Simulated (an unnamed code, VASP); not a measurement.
# SnS2 (Berndtite-2T) in two plane-wave programs

Aim: how closely do two programs agree when they are given the same cell, functional and k mesh?

Method: plane waves, with VASP 6.6.1 beside it; relaxation of cell and atoms at PBE with D3(BJ), in the unnamed code.

The database entry behind the starting cell differs from later determinations by our own check (c about 0.5 % short), so it need not match the best structure at ambient conditions.

## 1. Starting point

It takes space group P-3m1 (No. 164, trigonal). The conventional cell has a = 3.639 Å, b = 3.639 Å, c = 5.868 Å, α = 90.00°, β = 90.00°, γ = 120.00°. Sn has 6 S at 2.56 Å nearest. Nearest to S lie 3 Sn at 2.56 Å. Farther neighbours and most contacts between anions are not listed.

Coordinates:

```cif
data_structure
_symmetry_space_group_name_H-M 'P 1'
_symmetry_Int_Tables_number 1
_cell_length_a 3.6390
_cell_length_b 3.6390
_cell_length_c 5.8680
_cell_angle_alpha 90.000
_cell_angle_beta 90.000
_cell_angle_gamma 120.000
_cell_volume 67.30
loop_
_atom_site_label
_atom_site_type_symbol
_atom_site_fract_x
_atom_site_fract_y
_atom_site_fract_z
_atom_site_occupancy
Sn1 Sn 0.00000 0.00000 0.00000 1
S2 S 0.33333 0.66667 0.25000 1
S3 S 0.66667 0.33333 0.75000 1
```

## 2. VASP: relaxation of cell and atoms, PBE with D3(BJ)

The relaxed volume is the usual yardstick between codes: its relative difference is about their pressure difference at one cell divided by the bulk modulus.

Lines of VASP's logs that name or quote its potential files are left out.

File INCAR:

```
SYSTEM = SnS2
PREC = Accurate
ENCUT = 400
EDIFF = 1E-06
NELM = 100
ISMEAR = 0
SIGMA = 0.05
LREAL = .FALSE.
ALGO = Normal
GGA = PE
IVDW = 12
NBANDS = 19
LORBIT = 11
LWAVE = .FALSE.
LCHARG = .FALSE.
KPAR = 2
IBRION = 2
NSW = 60
ISIF = 3
EDIFFG = -0.01
```

File POSCAR:

```
SnS2
1.0
    3.6390000000      0.0000000000      0.0000000000
   -1.8195000000      3.1514664444      0.0000000000
    0.0000000000      0.0000000000      5.8680000000
Sn S
1 2
Direct
    0.0000000000      0.0000000000      0.0000000000
    0.3333333333      0.6666666667      0.2500000000
    0.6666666667      0.3333333333      0.7500000000
```

File KPOINTS:

```
Automatic mesh
0
Gamma
8 8 5
0 0 0
```

Potentials, in the order of the species: Sn_d and S (PBE family, release 64).

On the command line:

```console
> mpirun -np 2 vasp_std
```

Numbers of over 12 decimals in the logs are rounded to 6 here.

The log of the run:

```text
[banner, memory and clock lines left out]
running    2 mpi-ranks, on    1 nodes
 distrk:  each k-point on    1 cores,    2 groups
 distr:  one band on    1 cores,    1 groups

 POSCAR found type information on POSCAR SnS
 POSCAR found :  2 types and       3 ions
 LDA part: xc-table for (Slater+PW92), standard interpolation
 POSCAR, INCAR and KPOINTS ok, starting setup
 FFT: planning ... GRIDC
 FFT: planning ... GRID_SOFT
 FFT: planning ... GRID
 WAVECAR not read
 entering main loop
       N       E                     dE             d eps       ncg     rms          rms(c)
DAV:   1     0.187581910610E+03    0.18758E+03   -0.10876E+04  1543   0.140E+03
DAV:   2     0.685273356297E+01   -0.18073E+03   -0.17456E+03  1640   0.347E+02
DAV:   3    -0.129844116719E+02   -0.19837E+02   -0.19334E+02  1903   0.110E+02
DAV:   4    -0.136280486599E+02   -0.64364E+00   -0.64268E+00  1874   0.209E+01
DAV:   5    -0.136457675479E+02   -0.17719E-01   -0.17717E-01  2167   0.346E+00    0.892E+00
DAV:   6    -0.131631698470E+02    0.48260E+00   -0.99339E-01  2332   0.112E+01    0.640E+00
DAV:   7    -0.131355625985E+02    0.27607E-01   -0.30814E-01  1886   0.361E+00    0.201E+00
DAV:   8    -0.131344397814E+02    0.11228E-02   -0.28719E-02  2052   0.173E+00    0.654E-01
DAV:   9    -0.131348138802E+02   -0.37410E-03   -0.27922E-03  1779   0.403E-01    0.165E-01
DAV:  10    -0.131348104783E+02    0.34020E-05   -0.36652E-04  2009   0.139E-01    0.680E-02
DAV:  11    -0.131348624771E+02   -0.51999E-04   -0.71119E-05  1670   0.523E-02    0.178E-02
DAV:  12    -0.131348640669E+02   -0.15898E-05   -0.34376E-06  2014   0.135E-02    0.159E-02
DAV:  13    -0.131348659190E+02   -0.18521E-05   -0.35682E-06  1638   0.137E-02    0.518E-03
DAV:  14    -0.131348659303E+02   -0.11301E-07   -0.82214E-08  1081   0.216E-03
   1 F= -.14124698E+02 E0= -.14124698E+02  d E =-.141247E+02
[...]
2 F= -.14125806E+02 E0= -.14125806E+02  d E =-.110815E-02
[...]
3 F= -.14132484E+02 E0= -.14132484E+02  d E =-.778618E-02
[...]
4 F= -.14132777E+02 E0= -.14132777E+02  d E =-.293214E-03
[...]
5 F= -.14133177E+02 E0= -.14133177E+02  d E =-.692744E-03
[...]
6 F= -.14133447E+02 E0= -.14133447E+02  d E =-.270085E-03
[...]
7 F= -.14133833E+02 E0= -.14133833E+02  d E =-.656251E-03
 curvature:  -2.39 expect dE=-0.238E-03 dE for cont linesearch -0.185E-03
 ZBRENT: increasing intervall
 opt :   4.9468  next Energy=   -14.134264 (dE=-0.109E-02)
 bond charge predicted
       N       E                     dE             d eps       ncg     rms          rms(c)
DAV:   1    -0.131542830170E+02   -0.21813E-03   -0.43805E-01  1898   0.655E+00    0.524E-01
DAV:   2    -0.131496226472E+02    0.46604E-02   -0.26388E-02  1943   0.190E+00    0.273E-01
DAV:   3    -0.131479285656E+02    0.16941E-02   -0.32397E-03  2005   0.786E-01    0.118E-01
DAV:   4    -0.131477413203E+02    0.18725E-03   -0.60290E-04  2251   0.263E-01    0.490E-02
DAV:   5    -0.131477320664E+02    0.92538E-05   -0.42356E-05  2307   0.594E-02    0.202E-02
DAV:   6    -0.131477329830E+02   -0.91660E-06   -0.47697E-06  1858   0.236E-02
   8 F= -.14134137E+02 E0= -.14134137E+02  d E =-.960495E-03
 curvature:  -5.56 expect dE=-0.155E-03 dE for cont linesearch -0.520E-06
 trial: gam= 0.25260 g(F)=  0.103E-05 g(S)=  0.269E-04 ort =-0.805E-05 (trialstep = 0.160E+01)
 search vector abs. value=  0.681E-04
 reached required accuracy - stopping structural energy minimisation
```

Parts of OUTCAR (step 2):

```text
ion  position               nearest neighbor table
   1  0.000  0.000  0.000-   2 2.56   3 2.56   3 2.56   2 2.56   3 2.56   2 2.56
   2  0.333  0.667  0.250-   1 2.56   1 2.56   1 2.56
   3  0.667  0.333  0.750-   1 2.56   1 2.56   1 2.56

  LATTYP: Found a hexagonal cell.
 ALAT       =     3.6390000000
 C/A-ratio  =     1.6125309151

 Subroutine GETGRP returns: Found 12 space group operations
 (whereof 12 operations were pure point group operations)

The static configuration has the point symmetry D_3d.

 Found     40 irreducible k-points:

   k-points           NKPTS =     40   k-points in BZ     NKDIM =     40   number of bands    NBANDS=     19

   dimension x,y,z NGX =    24 NGY =   24 NGZ =   40
   dimension x,y,z NGXF=    48 NGYF=   48 NGZF=   80

   ENCUT  =  400.0 eV  29.40 Ry    5.42 a.u.   5.93  5.93  9.57*2*pi/ulx,y,z

   NELECT =      26.0000    total number of electrons

 k-points in reciprocal lattice and weights: Automatic mesh
   0.00000000  0.00000000  0.00000000       0.003
   0.12500000  0.00000000  0.00000000       0.019
   0.25000000  0.00000000  0.00000000       0.019
   0.37500000  0.00000000  0.00000000       0.019
   0.50000000  0.00000000  0.00000000       0.009
   0.12500000  0.12500000  0.00000000       0.019
   0.25000000  0.12500000  0.00000000       0.038
   0.37500000  0.12500000  0.00000000       0.038
   0.25000000  0.25000000  0.00000000       0.019
[...]
0.25000000  0.25000000  0.40000000       0.038
   0.37500000  0.25000000  0.40000000       0.038

 Edisp (eV)   -0.97977

 average (electrostatic) potential at core
       1-101.7505       2 -85.7097       3 -85.7097

 E-fermi :   5.1121

 k-point     1 :       0.0000    0.0000    0.0000
  band No.  band energies     occupation
    ...
      9       4.1323      2.00000
     10       4.1323      2.00000
     11       4.3696      2.00000
     12       4.3696      2.00000
     13       4.8528      2.00000
     14       6.5954      0.00000
     15       8.3892      0.00000
     16      10.1828      0.00000
     17      10.1828      0.00000
     18      13.8174      0.00000
    ...

 k-point     2 :       0.1250    0.0000    0.0000
  band No.  band energies     occupation
    ...
      9       2.8358      2.00000
     10       3.5966      2.00000
     11       3.7628      2.00000
     12       4.6027      2.00000
     13       4.8423      2.00000
     14       7.3898      0.00000
     15       9.0760      0.00000
     16       9.9285      0.00000
     17      10.4672      0.00000
     18      13.1247      0.00000
    ...

 k-point     3 :       0.2500    0.0000    0.0000
  band No.  band energies     occupation
    ...
      9       1.3389      2.00000
     10       2.6010      2.00000
     11       2.9138      2.00000
     12       4.6223      2.00000
     13       4.6255      2.00000
     14       7.3267      0.00000
     15       9.4113      0.00000
     16      10.8445      0.00000
     17      11.0018      0.00000
     18      11.9171      0.00000
    ...

 Edisp (eV)   -0.98640

  Total       0.02630     0.02630    -0.01701     0.00000    -0.00000     0.00000
  in kB       0.62347     0.62347    -0.40337     0.00000    -0.00000     0.00000
  external pressure =        0.28 kB  Pullay stress =        0.00 kB

  energy-cutoff  :      400.00
  volume of cell :       67.58
      direct lattice vectors                 reciprocal lattice vectors
     3.665685852 -0.000000000 -0.000000000     0.272800245  0.157501295 -0.000000000
    -1.832842926  3.174577070  0.000000000     0.000000000  0.315002590 -0.000000000
     0.000000000  0.000000000  5.807065940     0.000000000 -0.000000000  0.172204003

 POSITION                                       TOTAL-FORCE (eV/Angst)
 -----------------------------------------------------------------------------------
     -1.83284      3.17458      0.00000         0.000000     -0.000000      0.000000
     -0.00000      2.11638      1.47917         0.000000     -0.000000     -0.003267
      1.83284      1.05819      4.32789        -0.000000      0.000000      0.003267
 -----------------------------------------------------------------------------------
    total drift:                               -0.000000      0.000000     -0.000000

  FREE ENERGIE OF THE ION-ELECTRON SYSTEM (eV)
  ---------------------------------------------------
  free  energy   TOTEN  =       -14.1341374447 eV

  energy  without entropy=      -14.1341374447  energy(sigma->0) =      -14.13413744

 reached required accuracy - stopping structural energy minimisation

 total charge
# of ion       s       p       d       tot
------------------------------------------
    1        1.023   1.031  10.139  12.193
    2        1.367   2.332   0.000   3.699
    3        1.367   2.332   0.000   3.699
--------------------------------------------------
tot          3.757   5.695  10.139  19.590

[... 3 further parts left out ...]
```

CONTCAR:

```
SnS2
   1.00000000000000
     3.6656858516091884   -0.0000000000000000   -0.0000000000000000
    -1.8328429258045942    3.1745770698158040    0.0000000000000001
     0.0000000000000000    0.0000000000000002    5.8070659401414249
  Sn              S
     1     2
Direct
     0.0000000000000000    1.0000000000000000    0.0000000000000000
     0.3333333332999970    0.6666666667000030    0.2547193893517529
     0.6666666667000030    0.3333333332999970    0.7452806106482471
```

The run keeps the 12 symmetry operations of its start, so it cannot find a distortion of lower symmetry.

## 3. The unnamed code: relaxation of cell and atoms, PBE with D3(BJ)

The unnamed code runs on its default PAW (the set named soft_2) files.

The same cell, functional, mesh and smearing now go to the unnamed code, which takes its cutoff from its data sets.

File input.yaml:

```yaml
crystal:
  lattice:
    - [3.639, 0.0, 0.0]
    - [-1.8195, 3.1514664444, 0.0]
    - [0.0, 0.0, 5.868]
  atoms:
    - { symbol: Sn, position: [0.0, 0.0, 0.0] }
    - { symbol: S, position: [0.3333333333, 0.6666666667, 0.25] }
    - { symbol: S, position: [0.6666666667, 0.3333333333, 0.75] }
hamiltonian:
  xc: pbe
  pseudopotentials: { kind: paw }
  dispersion: d3bj
kpoints:
  mp_grid: { grid: [8, 8, 5] }
scf:
  occupations: { method: gaussian, width: 0.05 }
relax:
  f_tol: 0.01
  max_steps: 60
  cell: { stress_tol: 0.05 }
output:
  forces: true
  stress: true
  write_density: true
  write_potential: true
  elf: true
  volumetric_format: npy
```

On the command line:

```console
> dft run input.yaml --threads 4 --pin off --max-ram 9216MiB --backend cpu --events-out ev --progress --plain --runs-dir out
```

The log of the run:

```text
Engine: dft, aarch64-unknown-linux-gnu
Pseudopotentials: kind: paw
Pseudopotential: Sn, paw, valence charge 14, recommended cutoff 420 eV (normal), Sn.paw
Pseudopotential: S, paw, valence charge 6, recommended cutoff 420 eV (normal), S.paw
Functional definition: PBE
  parameter kappa = 0.804
  parameter beta = 0.066725
  exchange = pbe_x(kappa = kappa, mu = beta*pi^2/3)
  correlation = pbe_c(beta = beta)
Crystal: 3 atoms, lattice volume = 67.295 Å³
Basis set: ecut = 420 eV, 1315 PW (Γ), exchange–correlation on 50×50×80 points (8 copies of the dense FFT grid, shifted against one another)
Bands: 17, of which v1, the nominal top of the filled ones, is band 13 counted from 1 (12 counted from 0)
Symmetry: 12 space group operations
Space group: P-3m1 (ITA 164), of the structure as read, at distance tolerance 4.1e-5 Å
k-points: 40 of 320
Non-local potential: Sn, projectors of the file, l = 0: 2, l = 1: 2, l = 2: 2, l = 3: 2
Non-local potential: S, projectors of the file, l = 0: 2, l = 1: 2, l = 2: 2
PAW form: soft (Blöchl's): semilocal exchange-correlation on the pseudo side does not see the compensation charge
PAW one-centre angular grid: Sn, 590 points (default); XC on 64 Gauss nodes
PAW one-centre angular grid: S, 110 points (default); XC on 64 Gauss nodes
Initial density: superposition of atomic densities (neutral atoms: chi_scale 0, normalization atom), corrected by the library's trained network
Initial wavefunctions: pseudopotential atomic-orbital guess
Functional: x = pbe(κ = 0.804, μ = 0.219515), c = pbe(β = 0.066725)
SCF iter   1: F=—  HF=-7830.389663 eV  |F-HF|=—  |Δ(HF+E_count)|=         —  Δρ=1.14e-3  dr2=7.60e-4  ethr=1.77e-3  ⟨swp⟩=6.2  Hψ=4008  notcnv=0
preconditioner: auto → Resta (q_TF=auto, 2.328 Å⁻¹)  ε∞=3.0  [insulator: Δε(μ)=1.462 eV  Ē_g=16.139 eV  σ=0.050 eV  W_gap=1.00  n_scr=22 (ndim 8)  ℏωp=23.1 eV  f_vac=0.022  D(μ)=0.00/eV (n_scr^D=0)  ε∞_Penn≈3.0]
SCF iter   2: F=—  HF=-7830.388851 eV  |F-HF|=—  |Δ(HF+E_count)|=   8.12e-4  Δρ=6.11e-4  dr2=2.61e-4  ethr=2.92e-6  ⟨swp⟩=2.0  Hψ=1522  notcnv=0
SCF iter   3: F=—  HF=-7830.389021 eV  |F-HF|=—  |Δ(HF+E_count)|=   1.71e-4  Δρ=3.73e-4  dr2=6.28e-5  ethr=1.00e-6  ⟨swp⟩=2.0  Hψ=1200  notcnv=0
SCF iter   4: F=—  HF=-7830.389074 eV  |F-HF|=—  |Δ(HF+E_count)|=   5.28e-5  Δρ=1.51e-4  dr2=1.08e-5  ethr=2.41e-7  ⟨swp⟩=2.0  Hψ=949  notcnv=0
SCF iter   5: F=—  HF=-7830.389073 eV  |F-HF|=—  |Δ(HF+E_count)|=   1.49e-6  Δρ=5.94e-5  dr2=3.52e-6  ethr=4.14e-8  ⟨swp⟩=2.0  Hψ=1200  notcnv=0
SCF iter   6: F=—  HF=-7830.389072 eV  |F-HF|=—  |Δ(HF+E_count)|=   1.10e-6  Δρ=2.46e-5  dr2=4.54e-7  ethr=1.35e-8  ⟨swp⟩=2.8  Hψ=1134  notcnv=0
SCF iter   7: F=-7830.389072 eV  HF=-7830.389072 eV  |F-HF|=1.86e-8  |Δ(HF+E_count)|=   1.56e-7  Δρ=5.55e-6  dr2=2.19e-8  ethr=3.85e-10  ⟨swp⟩=6.9  Hψ=4531  notcnv=0
SCF 1 converged in 7 iterations: F = -7830.389072 eV  dr2 = 2.19e-8
  greatest PAW one-centre occupation: 0.993 electrons in one spin orbital (limit 2), on the Sn atom at site 0 (counted from 0), in its partial waves of l = 2
relax step   1: F+E_penalty+E_count = -7830.38907151 eV  Δ(F+E_penalty+E_count) = +0.000e0 eV  max|allowed force component| = 2.602e-1 eV/Å  Δτ_max = 0.0000 Å  P = +1.814 GPa  Ω = 67.295 Å³  (7 SCF iters, dr2 threshold 1.00e-7 eV, accepted)
[...]
relax step   2: F+E_penalty+E_count = -7830.39511073 eV  Δ(F+E_penalty+E_count) = -6.039e-3 eV  max|allowed force component| = 2.082e-1 eV/Å  Δτ_max = 0.0413 Å  P = -0.802 GPa  Ω = 67.903 Å³  energy of the carried Pulay correction = -1.705e-4 eV  (5 SCF iters, dr2 threshold 3.00e-7 eV, accepted)
[...]
relax step   3: F+E_penalty+E_count = -7830.39844374 eV  Δ(F+E_penalty+E_count) = -3.333e-3 eV  max|allowed force component| = 1.941e-2 eV/Å  Δτ_max = 0.0240 Å  P = -0.266 GPa  Ω = 68.299 Å³  energy of the carried Pulay correction = -2.806e-4 eV  (5 SCF iters, dr2 threshold 3.00e-7 eV, accepted)
[...]
relax step   4: F+E_penalty+E_count = -7830.39921524 eV  Δ(F+E_penalty+E_count) = -7.715e-4 eV  max|allowed force component| = 2.285e-3 eV/Å  Δτ_max = 0.0090 Å  P = +0.026 GPa  Ω = 67.715 Å³  energy of the carried Pulay correction = -1.178e-4 eV  (4 SCF iters, dr2 threshold 3.00e-7 eV, accepted)
[...]
relax step   5: F+E_penalty+E_count = -7830.39931422 eV  Δ(F+E_penalty+E_count) = -9.898e-5 eV  max|allowed force component| = 2.259e-3 eV/Å  Δτ_max = 0.0000 Å  P = +0.024 GPa  Ω = 67.715 Å³  stress off target by 3.37e-2 GPa  SCF on the basis re-selected at this cell (its energy is not comparable with the rows above)  (6 SCF iters)
basis re-selected at this cell: Δ(F+E_penalty+E_count) = -9.898e-5 eV, ΔP = -0.002 GPa vs the last step (what re-selecting the basis moved, of the pressure what is left beyond the Pulay correction that the steps carried, after the strain that the cell walked since its last selection, with what the two solves' SCF thresholds leave and, on support functions, any second-order correction that the steps lacked; it is no m [...]
SCF converged after 6 iterations
Free energy (F): -7830.399314 eV
Harris-Foulkes:  -7830.399314 eV  (|F-HF|=2.73e-12)
Internal energy: -7830.399314 eV  (E = F + TS)
E sigma→0 (E₀):  -7830.399314 eV
Fermi energy:    7.334330 eV
--- Per-component energies (eV) ---
  E_band       = -117.123269
  E_kinetic    = 400.595364
  E_local      = -1543.213219  (includes V_loc(G=0)·N_el)
  E_nonlocal   = 27.024761
  E_hartree    = 821.090440
  E_xc         = -574.781241
  E_vxc        = -268.851769  (∫ρ·V_xc dr)
  E_paw        = -5343.185188  (= ΣΔE_a)
  E_vpaw       = -374.859224  (= ΣTr[D̂ρ^β])
  E_aug_tail   = 0.000003  (compensation charges beyond the density's cutoff)
  E_ewald      = -1616.945743
  E_disp       = -0.984492  (pairwise vdW)
  E_smearing   = -0.000000  (= −TS)
  E_closure    = 0.000000  (closes the sum)
  Σ components = -7830.399314   (vs F -7830.399314, Δ=0.00e0)
--- Forces (eV/Å), atoms counted from 1 ---
  atom   1  Sn     0.00000000    -0.00000000     0.00000000
  atom   2  S     -0.00000000     0.00000000     0.00225931
  atom   3  S      0.00000000    -0.00000000    -0.00225931
  max |Σ_I F_I| component: 1.85e-17 eV/Å
--- Stress (GPa, compression-positive) ---
        0.033730      -0.000000       0.000000
       -0.000000       0.033730      -0.000000
        0.000000      -0.000000       0.003666
  P = ⅓ Tr σ = 0.0237 GPa (0.237 kbar)
--- Band table (eV; the first three rows and the last of 40) ---
  k-point 0: bands = [... 9 lower, 5.9352, 6.1740, 6.1740, 6.6739, 8.3805, 10.1807, 11.9704, 11.9704]
  k-point 1: bands = [... 9 lower, 5.8868, 5.8991, 6.2429, 6.2429, 8.9427, 10.2123, 11.8614, 11.8614]
  k-point 2: bands = [... 9 lower, 5.8351, 5.8351, 6.3285, 6.3285, 9.5297, 10.2526, 11.6968, 11.6968]
  k-point 39: bands = [... 9 lower, 2.7135, 3.4249, 6.0249, 6.2783, 9.3290, 11.9368, 12.1757, 13.4603]
--- Relaxed structure (4 steps of the walk, 4 accepted, 1 SCFs on fresh bases) ---
  F+E_penalty+E_count = -7830.39931422 eV   max|allowed force component| = 2.259e-3 eV/Å   (the final SCF, on the basis selected at the relaxed cell)
  cell:  # Å, volume = 67.7147 Å³
    - [3.668794, 0, -5.003054900501301e-19]
    - [-1.834397, 3.177269, 2.5015274502506823e-19]
    - [-8.0675806968972805e-19, 0, 5.809056]
  atoms:
    - { symbol: Sn, position: [0, 0, -4.927071904046826e-19] }
    - { symbol: S, position: [0.333333, 0.666667, 0.254473] }
    - { symbol: S, position: [0.666667, 0.333333, 0.745527] }
```

Run time: 2.8 s. Hardware: 4 threads of Arm Neoverse V2, shared host; peak memory 0.34 GiB.

## 4. Comparison

Known differences besides the potentials themselves: both relaxations stop at a tolerance, which leaves soft axes loose, and VASP keeps its plane-wave basis; the cutoff is 420 eV in the unnamed code and 400 eV in VASP; VASP leaves aspherical gradient terms in its spheres out (LASPH is not set), the unnamed code keeps them; the unnamed code adds a Pulay correction to the stress that steers its cell, VASP none. Total energies have different zeros and are not compared.

The two programs side by side:

```tsv
quantity	unnamed code	VASP	difference
volume (Å³)	67.71	67.58	+0.20 %
edge a after relaxation, in the typed setting (Å)	3.669	3.666	+0.08 %
edge c after relaxation, in the typed setting (Å)	5.809	5.807	+0.03 %
```

The walks stopped with 0.02 GPa left in the unnamed code and 0.03 GPa in VASP; each walk ends within a tolerance, so the volume difference is uncertain by about these residues over the bulk modulus, most in soft cells.

## 5. Summary of results

* difference in volume (relaxation of cell and atoms, PBE with D3(BJ)): 0.20 %

The difference in volume is 0.20 % (relaxation of cell and atoms, PBE with D3(BJ)), within the 1.2 % picked in this series as the mark of a large difference, as far as the stopping tolerances let one tell. Such differences can come from data sets, numerical settings and the points named under the comparisons, not from the functional's error against experiment.

[Lines on the potential files, build, host, timing and source positions are cut from VASP's logs without a mark.]

[Logs are printed without paths, hosts, clocks, repeated set-up lines and the standing remarks that a program may print on its own settings, such as how far it seeks lower states.]

[Hosts, paths, dates, database ids (printed as entryN), source tags and the programs' standing remarks are cut or masked in the printed files.]
